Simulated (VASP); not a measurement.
Input of a VASP 6.6.1 run:

INCAR

```
PREC = Accurate ; ENCUT = 520
EDIFF = 1E-6 ; ISMEAR = -1
SIGMA = 0.02 ; LREAL = F
LASPH = T ; NELM = 80
ALGO = Normal ; ISIF = 2
LWAVE = F ; LCHARG = F
GGA = PS ; NBANDS = 14
```

KPOINTS

```
Automatic mesh
0
Gamma
  6 6 6
```

File POSCAR:

```
Li3Mg
1.0
    0.0000000000      3.4217653878      3.4217653878
    3.4217653878      0.0000000000      3.4217653878
    3.4217653878      3.4217653878      0.0000000000
Li Mg
3 1
Direct
    0.2500000000      0.2500000000      0.2500000000
    0.5000000000      0.5000000000      0.5000000000
    0.7500000000      0.7500000000      0.7500000000
    0.0000000000      0.0000000000      0.0000000000
```

Potentials or basis: VASP PAW PBE potentials, release 64 (Li_sv, Mg).

Command:

```console
$ cat potpaw_PBE.64/Li_sv/POTCAR potpaw_PBE.64/Mg/POTCAR > POTCAR
$ mpirun -np 1 vasp_std > vasp.out
```

(1) Predict the band gap on the k mesh.

Results:

(1) none (metal or under the smearing width).

Cost: the PBEsol single point behind this (4 atoms in its input) took 40 s (wall time) on one MPI rank of AMD EPYC 7R43 (Zen 3). The host was shared, so the time is rough.
